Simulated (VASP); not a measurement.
# LaSi2Pt2 (P4/nmm) in VASP: relaxation of cell and atoms with r2SCAN

Aim: the relaxation of cell and atoms of LaSi2Pt2 with r2SCAN.

All numbers are computed with VASP 6.6.1; they aren't measurements. Logs are shortened: lines on timing, memory, paths and dates and some standing lists are left out, and cuts for length are marked.

### 1 The crystal as given

Symmetry: P4/nmm, No. 129, tetragonal system. The conventional cell has a = 4.306 Å, b = 4.306 Å, c = 9.869 Å, α = 90.00°, β = 90.00°, γ = 90.00°. La (site symmetry 4mm) is surrounded by 8 Si at 3.23 to 3.30 Å and 9 Pt at 3.28 to 3.60 Å. Around Si (site symmetry -4m2) lie 4 Pt at 2.46 Å. Si (site symmetry 4mm) is surrounded by 5 Pt at 2.48 to 2.50 Å. Around Pt (site symmetry -4m2) lie 4 Si at 2.50 Å. Pt (site symmetry 4mm) has 5 Si at 2.46 to 2.48 Å as nearest neighbours.

The cell is a database's computed one.

### 2 Relaxation of cell and atoms, r2SCAN

INCAR reads:

```
SYSTEM = LaSi2Pt2
PREC     = Accurate       ! precision mode
ENCUT    = 600            ! plane-wave cutoff, eV
EDIFF    = 1E-7           ! SCF threshold, eV
ISMEAR   = 0              ! smearing method
SIGMA    = 0.1            ! smearing width, eV
LREAL    = .False.        ! projectors in reciprocal space
LASPH    = .True.         ! aspherical terms in the spheres
NELM     = 80             ! most SCF steps
ALGO     = Normal         ! electronic algorithm
ISIF     = 3              ! what is computed and relaxed
LWAVE    = .False.        ! write WAVECAR
LCHARG   = .False.        ! write CHGCAR
METAGGA  = R2SCAN         ! meta-GGA
LMIXTAU  = .True.       
IBRION   = 2              ! ionic algorithm
NSW      = 80             ! ionic steps
EDIFFG   = -0.004         ! ionic threshold
```

KPOINTS reads:

```
Automatic mesh
0
Gamma
  6 6 3
  0 0 0
```

POSCAR reads:

```
LaSi2Pt2
1.0
    4.3059411800      0.0000000000      0.0000000000
    0.0000000000      4.3059411800      0.0000000000
    0.0000000000      0.0000000000      9.8687522700
La Si Pt
2 4 4
Direct
    0.0000000000      0.5000000000      0.2560539400
    0.5000000000      0.0000000000      0.7439460600
    0.0000000000      0.0000000000      0.5000000000
    0.5000000000      0.5000000000      0.5000000000
    0.0000000000      0.5000000000      0.8718446000
    0.5000000000      0.0000000000      0.1281554000
    0.0000000000      0.0000000000      0.0000000000
    0.5000000000      0.5000000000      0.0000000000
    0.0000000000      0.5000000000      0.6204563600
    0.5000000000      0.0000000000      0.3795436400
```

Potentials or basis: VASP PAW PBE potentials, release 64 (La, Si, Pt).

Command:

```sh
$ cat potpaw_PBE.64/La/POTCAR potpaw_PBE.64/Si/POTCAR potpaw_PBE.64/Pt/POTCAR > POTCAR
$ mpirun -np 1 vasp_std > vasp.out
```

OUTCAR:

```text
SYSTEM = LaSi2Pt2
   PREC = Accurate
   ENCUT = 600
   EDIFF = 1E-7
   ISMEAR = 0
   LREAL = .False.
   LASPH = .True.
   NELM = 80
   ISIF = 3
   METAGGA = R2SCAN
   IBRION = 2
   NSW = 80
   EDIFFG = -0.004

 ion  position               nearest neighbor table
   1  0.000  0.500  0.256-   3 3.23   4 3.23   3 3.23   4 3.23  10 3.28  10 3.28  10 3.28  10 3.28
                             6 3.30   6 3.30   6 3.30   6 3.30   8 3.32   8 3.32   7 3.32   7 3.32
   2  0.500  0.000  0.744-   3 3.23   4 3.23   4 3.23   3 3.23   9 3.28   9 3.28   9 3.28   9 3.28
                             5 3.30   5 3.30   5 3.30   5 3.30   7 3.32   8 3.32   7 3.32   8 3.32
   3  0.000  0.000  0.500-   9 2.46  10 2.46   9 2.46  10 2.46   4 3.04   4 3.04   4 3.04   4 3.04
                             2 3.23   1 3.23   2 3.23   1 3.23
   4  0.500  0.500  0.500-   9 2.46  10 2.46  10 2.46   9 2.46   3 3.04   3 3.04   3 3.04   3 3.04
                             1 3.23   2 3.23   2 3.23   1 3.23
   5  0.000  0.500  0.872-   9 2.48   8 2.50   7 2.50   7 2.50   8 2.50   2 3.30   2 3.30   2 3.30
                             2 3.30
   6  0.500  0.000  0.128-  10 2.48   8 2.50   7 2.50   8 2.50   7 2.50   1 3.30   1 3.30   1 3.30
                             1 3.30
   7  0.000  0.000  0.000-   5 2.50   6 2.50   5 2.50   6 2.50   8 3.04   8 3.04   8 3.04   8 3.04
                             2 3.32   1 3.32   2 3.32   1 3.32
   8  0.500  0.500  0.000-   5 2.50   6 2.50   6 2.50   5 2.50   7 3.04   7 3.04   7 3.04   7 3.04
                             1 3.32   2 3.32   2 3.32   1 3.32
   9  0.000  0.500  0.620-   3 2.46   4 2.46   3 2.46   4 2.46   5 2.48   2 3.28   2 3.28   2 3.28
                             2 3.28
  10  0.500  0.000  0.380-   3 2.46   4 2.46   4 2.46   3 2.46   6 2.48   1 3.28   1 3.28   1 3.28
                             1 3.28

  LATTYP: Found a simple tetragonal cell.
 ALAT       =     4.3059411800
 C/A-ratio  =     2.2918920295

  Lattice vectors:

 A1 = (   4.3059411800,   0.0000000000,   0.0000000000)
 A2 = (   0.0000000000,   4.3059411800,   0.0000000000)
 A3 = (   0.0000000000,   0.0000000000,   9.8687522700)

Analysis of symmetry for initial positions (statically):
=====================================================================
 Subroutine PRICEL returns:
 Original cell was already a primitive cell.

 Routine SETGRP: Setting up the symmetry group for a
 simple tetragonal supercell.

 Subroutine GETGRP returns: Found 16 space group operations
 (whereof  8 operations were pure point group operations)
 out of a pool of 16 trial point group operations.

The static configuration has the point symmetry D_2d.
 The point group associated with its full space group is D_4h.

Analysis of symmetry for dynamics (positions and initial velocities):
=====================================================================
 Subroutine PRICEL returns:
 Original cell was already a primitive cell.

 Routine SETGRP: Setting up the symmetry group for a
 simple tetragonal supercell.

 Subroutine GETGRP returns: Found 16 space group operations
 (whereof  8 operations were pure point group operations)
 out of a pool of 16 trial point group operations.

The dynamic configuration has the point symmetry D_2d.
 The point group associated with its full space group is D_4h.

 Subroutine INISYM returns: Found 16 space group operations
 (whereof  8 operations are pure point group operations),
 and found     1 'primitive' translations

----------------------------------------------------------------------------------------

                                     Primitive cell

  volume of cell :     182.9778

  direct lattice vectors                    reciprocal lattice vectors
     4.305941180  0.000000000  0.000000000     0.232237264  0.000000000  0.000000000
     0.000000000  4.305941180  0.000000000     0.000000000  0.232237264  0.000000000
     0.000000000  0.000000000  9.868752270     0.000000000  0.000000000  0.101329932

  length of vectors
     4.305941180  4.305941180  9.868752270     0.232237264  0.232237264  0.101329932

  position of ions in fractional coordinates (direct lattice)
     0.000000000  0.500000000  0.256053940
     0.500000000  0.000000000  0.743946060
     0.000000000  0.000000000  0.500000000
     0.500000000  0.500000000  0.500000000
     0.000000000  0.500000000  0.871844600
     0.500000000  0.000000000  0.128155400
     0.000000000  0.000000000  0.000000000
     0.500000000  0.500000000  0.000000000
     0.000000000  0.500000000  0.620456360
     0.500000000  0.000000000  0.379543640

  ion indices of the primitive-cell ions
   primitive index   ion index
                 1           1
                 2           2
                 3           3
                 4           4
                 5           5
                 6           6
                 7           7
                 8           8
                 9           9
                10          10

----------------------------------------------------------------------------------------

 KPOINTS: Automatic mesh

Automatic generation of k-mesh.
 Grid dimensions read from file:
 generate k-points for:    6    6    3

 Generating k-lattice:

  Cartesian coordinates                     Fractional coordinates (reciprocal lattice)
     0.038706211  0.000000000  0.000000000     0.166666667  0.000000000  0.000000000
     0.000000000  0.038706211  0.000000000     0.000000000  0.166666667  0.000000000
     0.000000000  0.000000000  0.033776644     0.000000000  0.000000000  0.333333333

  Length of vectors
     0.038706211  0.038706211  0.033776644

  Shift w.r.t. Gamma in fractional coordinates (k-lattice)
     0.000000000  0.000000000  0.000000000

 Subroutine IBZKPT returns following result:
 ===========================================

 Found     20 irreducible k-points:

 Following reciprocal coordinates:
            Coordinates               Weight
  0.000000  0.000000  0.000000      1.000000
  0.166667  0.000000  0.000000      4.000000
  0.333333  0.000000  0.000000      4.000000
  0.500000  0.000000  0.000000      2.000000
  0.166667  0.166667  0.000000      4.000000
  0.333333  0.166667  0.000000      8.000000
[... 12 lines left out ...]
  0.500000  0.333333  0.333333      8.000000
  0.500000  0.500000  0.333333      2.000000
   k-points           NKPTS =     20   k-points in BZ     NKDIM =     20   number of bands    NBANDS=     46
   number of dos      NEDOS =    301   number of ions     NIONS =     10
   total plane-waves  NPLWV = 103680
   dimension x,y,z NGX =    36 NGY =   36 NGZ =   80
   dimension x,y,z NGXF=    72 NGYF=   72 NGZF=  160
   ions per type =               2   4   4
   NGX,Y,Z   is equivalent  to a cutoff of  13.90, 13.90, 13.48 a.u.
   NGXF,Y,Z  is equivalent  to a cutoff of  27.80, 27.80, 26.95 a.u.
 SYSTEM =  LaSi2Pt2
   PREC   = accura    normal or accurate (medium, high low for compatibility)
   ISTART =      0    job   : 0-new  1-cont  2-samecut
   ICHARG =      2    charge: 1-file 2-atom 10-const
   ISPIN  =      1    spin polarized calculation?
   LNONCOLLINEAR =      F non collinear calculations
   LSORBIT =      F    spin-orbit coupling
   LASPH  =      T    aspherical Exc in radial PAW
   ENCUT  =  600.0 eV  44.10 Ry    6.64 a.u.   8.60  8.60 19.71*2*pi/ulx,y,z
   NELM   =     80;   NELMIN=  2; NELMDL= -5     # of ELM steps
   EDIFF  = 0.1E-06   stopping-criterion for ELM
   LREAL  =      F    real-space projection
   EDIFFG = -.4E-02   stopping-criterion for IOM
   NSW    =     80    number of steps for IOM
   IBRION =      2    ionic relax: 0-MD 1-quasi-New 2-CG
   NFREE  =      1    steps in history (QN), initial steepest desc. (CG)
   ISIF   =      3    stress and relaxation
   ISYM   =      2    0-nonsym 1-usesym 2-fastsym
   POTIM  = 0.5000    time-step for ionic-motion
   TEBEG  =    0.0;   TEEND  =   0.0 temperature during run
   PSTRESS=    0.0 pullay stress
   NELECT =      78.0000    total number of electrons
   NUPDOWN=      -1.0000    fix difference up-down
   EMIN   =  10.00;   EMAX   =-10.00  energy-range for DOS
   EFERMI =   0.00;   METHOD = LEGACY
   ISMEAR =     0;   SIGMA  =   0.10  broadening in eV -4-tet -1-fermi 0-gaus
   EFERMI_NEDOS =   21; number of points for ismear=-14 and -15
   IALGO  =     38    algorithm
   IMIX   =      4    mixing-type and parameters
     AMIX     =   0.40;   BMIX     =  1.00
     AMIX_MAG =   1.60;   BMIX_MAG =  1.00
  volume/ion in A,a.u.               =      18.30       123.48
  Fermi-wavevector in a.u.,A,eV,Ry     =   1.232084  2.328301 20.654056  1.518030
  Thomas-Fermi vector in A             =   2.366868
   LORBIT       =      0    0 simple, 1 ext, 2 COOP (PROOUT), +10 PAW based schemes
   METAGGA = R2SCAN    functional components
   LHFCALC =     F    Hartree Fock is set to
   AEXX    =    0.0000 exact exchange contribution
   IVDW    =     0    specifies the selected vdW correction
   LEPSILON=     F    determine dielectric tensor
   LRPA    =     F    only Hartree local field effects (RPA)
 conjugate gradient relaxation of ions
 non-spin polarized calculation
 Gauss-broadening in eV      SIGMA  =   0.10
  energy-cutoff  :      600.00
  volume of cell :      182.98
 maximum number of plane-waves:      6135
 NGX is ok and might be reduce to    36
   NGX = 17   NGY = 17   NGZ = 39

--------------------------------------- Ionic step        1  -------------------------------------------

 number of electron      78.0000005 magnetization

 Free energy of the ion-electron system (eV)
  ---------------------------------------------------
  ext. energy  EPLUGINS =         0.00000000
  ---------------------------------------------------
  free energy    TOTEN  =      -312.55697608 eV

  energy without entropy =     -312.52750856  energy(sigma->0) =     -312.54224232

------------------------ aborting loop because EDIFF is reached ----------------------------------------

  FORCE on cell =-STRESS in cart. coord.  units (eV):
  Direction    XX          YY          ZZ          XY          YZ          ZX
  --------------------------------------------------------------------------------------
  -------------------------------------------------------------------------------------
  Total       -0.1684975     -0.1684975     -0.0844617      0.0000000      0.0000000      0.0000000
  in kB       -1.4753855     -1.4753855     -0.7395577      0.0000000      0.0000000      0.0000000
  external PRESSURE =      -1.2301096 kB  Pullay stress =       0.0000000 kB
[... 113 lines left out ...]
  FREE ENERGIE OF THE ION-ELECTRON SYSTEM (eV)
  ---------------------------------------------------
  free  energy   TOTEN  =      -312.5574914701 eV

  energy  without entropy=     -312.5282063401  energy(sigma->0) =     -312.54284891

[... ionic steps 4 to 9 ...]

--------------------------------------- Ionic step       10  -------------------------------------------

 number of electron      78.0000004 magnetization

------------------------ aborting loop because EDIFF is reached ----------------------------------------
[... 83 lines left out ...]
--------------------------------------- Ionic step       12  -------------------------------------------

 number of electron      78.0000004 magnetization

 Free energy of the ion-electron system (eV)
  ---------------------------------------------------
  ext. energy  EPLUGINS =         0.00000000
  ---------------------------------------------------
  free energy    TOTEN  =      -312.55801802 eV

  energy without entropy =     -312.52862481  energy(sigma->0) =     -312.54332142

 E-fermi :  10.0616     XC(G=0): -12.3355

 val. band max:       10.0451283928   @ k =   0.5000   0.1667   0.3333
 cond. band min:      10.0826966248   @ k =   0.5000   0.0000   0.0000
 fundamental gap:      0.0375682321
 Fermi energy:        10.0616423172

 k-point     1 :       0.0000    0.0000    0.0000
  band No.  band energies     occupation
      1     -23.4444      2.00000
      2     -23.4414      2.00000
      3      -7.1276      2.00000
      4      -6.9484      2.00000
      5      -6.7072      2.00000
      6      -6.7072      2.00000
[... 1006 lines left out ...]
  FREE ENERGIE OF THE ION-ELECTRON SYSTEM (eV)
  ---------------------------------------------------
  free  energy   TOTEN  =      -312.5580180183 eV

  energy  without entropy=     -312.5286248145  energy(sigma->0) =     -312.54332142

 reached required accuracy - stopping structural energy minimisation
```

Wall time 76 min (1 thread of AMD EPYC 9R14 (Zen 4), shared host); peak memory 0.44 GiB.

Results:

```
Free energy                            : -312.5580 eV
Relaxed volume                         : 18.29 Å³/atom
Relaxed cell                           : a = 4.305 Å, b = 4.305 Å, c = 9.870 Å, α = 90.00°, β = 90.00°, γ = 90.00°
Space group after relaxing (to 0.05 Å) : P4/nmm (No. 129)
Energy gained by relaxing              : 0.1 meV/atom
Ionic steps                            : 12
Pressure after relaxing                : 0.0 GPa
Largest force after relaxing           : 0.003 eV/Å
Band gap on the k mesh                 : none (metal or under the smearing width)
```

Forces in eV/Å, atoms in the order of the input:
```
La   0.000  0.000  0.003
La   0.000  0.000 -0.003
Si   0.000  0.000  0.000
Si   0.000  0.000  0.000
Si   0.000  0.000  0.000
Si   0.000  0.000  0.000
Pt   0.000  0.000  0.000
Pt   0.000  0.000  0.000
Pt   0.000  0.000  0.000
Pt   0.000  0.000  0.000
```

The path:
| step | energy change (eV) | largest force (eV/Å) | pressure (GPa) | volume (Å³) |
| --- | --- | --- | --- | --- |
| 1 | 0.0000 | 0.0812 | -0.12 | 182.98 |
| 2 | -0.0005 | 0.0372 | 0.23 | 182.61 |
| 3 | -0.0005 | 0.0467 | 0.17 | 182.67 |
| 4 | -0.0009 | 0.0174 | -0.03 | 182.92 |
| 5 | -0.0010 | 0.0176 | -0.04 | 182.94 |
| 6 | -0.0010 | 0.0111 | 0.00 | 182.88 |
| 7 | -0.0010 | 0.0100 | 0.01 | 182.87 |
| 8 | -0.0010 | 0.0085 | 0.02 | 182.85 |
| 9 | -0.0010 | 0.0098 | 0.01 | 182.87 |
| 10 | -0.0010 | 0.0090 | 0.02 | 182.86 |
| 11 | -0.0010 | 0.0097 | 0.01 | 182.87 |
| 12 | -0.0010 | 0.0031 | -0.03 | 182.90 |

Final structure:
```cif
data_structure
_symmetry_space_group_name_H-M 'P 1'
_symmetry_Int_Tables_number 1
_cell_length_a 4.3048
_cell_length_b 4.3048
_cell_length_c 9.8699
_cell_angle_alpha 90.000
_cell_angle_beta 90.000
_cell_angle_gamma 90.000
_cell_volume 182.90
loop_
_atom_site_label
_atom_site_type_symbol
_atom_site_fract_x
_atom_site_fract_y
_atom_site_fract_z
_atom_site_occupancy
La1 La 0.00000 0.50000 0.25502 1
La2 La 0.50000 0.00000 0.74498 1
Si1 Si 0.00000 0.00000 0.50000 1
Si2 Si 0.50000 0.50000 0.50000 1
Si3 Si 0.00000 0.50000 0.87186 1
Si4 Si 0.50000 0.00000 0.12814 1
Pt1 Pt 0.00000 0.00000 0.00000 1
Pt2 Pt 0.50000 0.50000 0.00000 1
Pt3 Pt 0.00000 0.50000 0.62020 1
Pt4 Pt 0.50000 0.00000 0.37979 1
```

Caveat: the PAW data sets were made with another functional, which shifts forces and pressure a little. The run has no spin-orbit coupling, so splittings on La, Pt are missing.
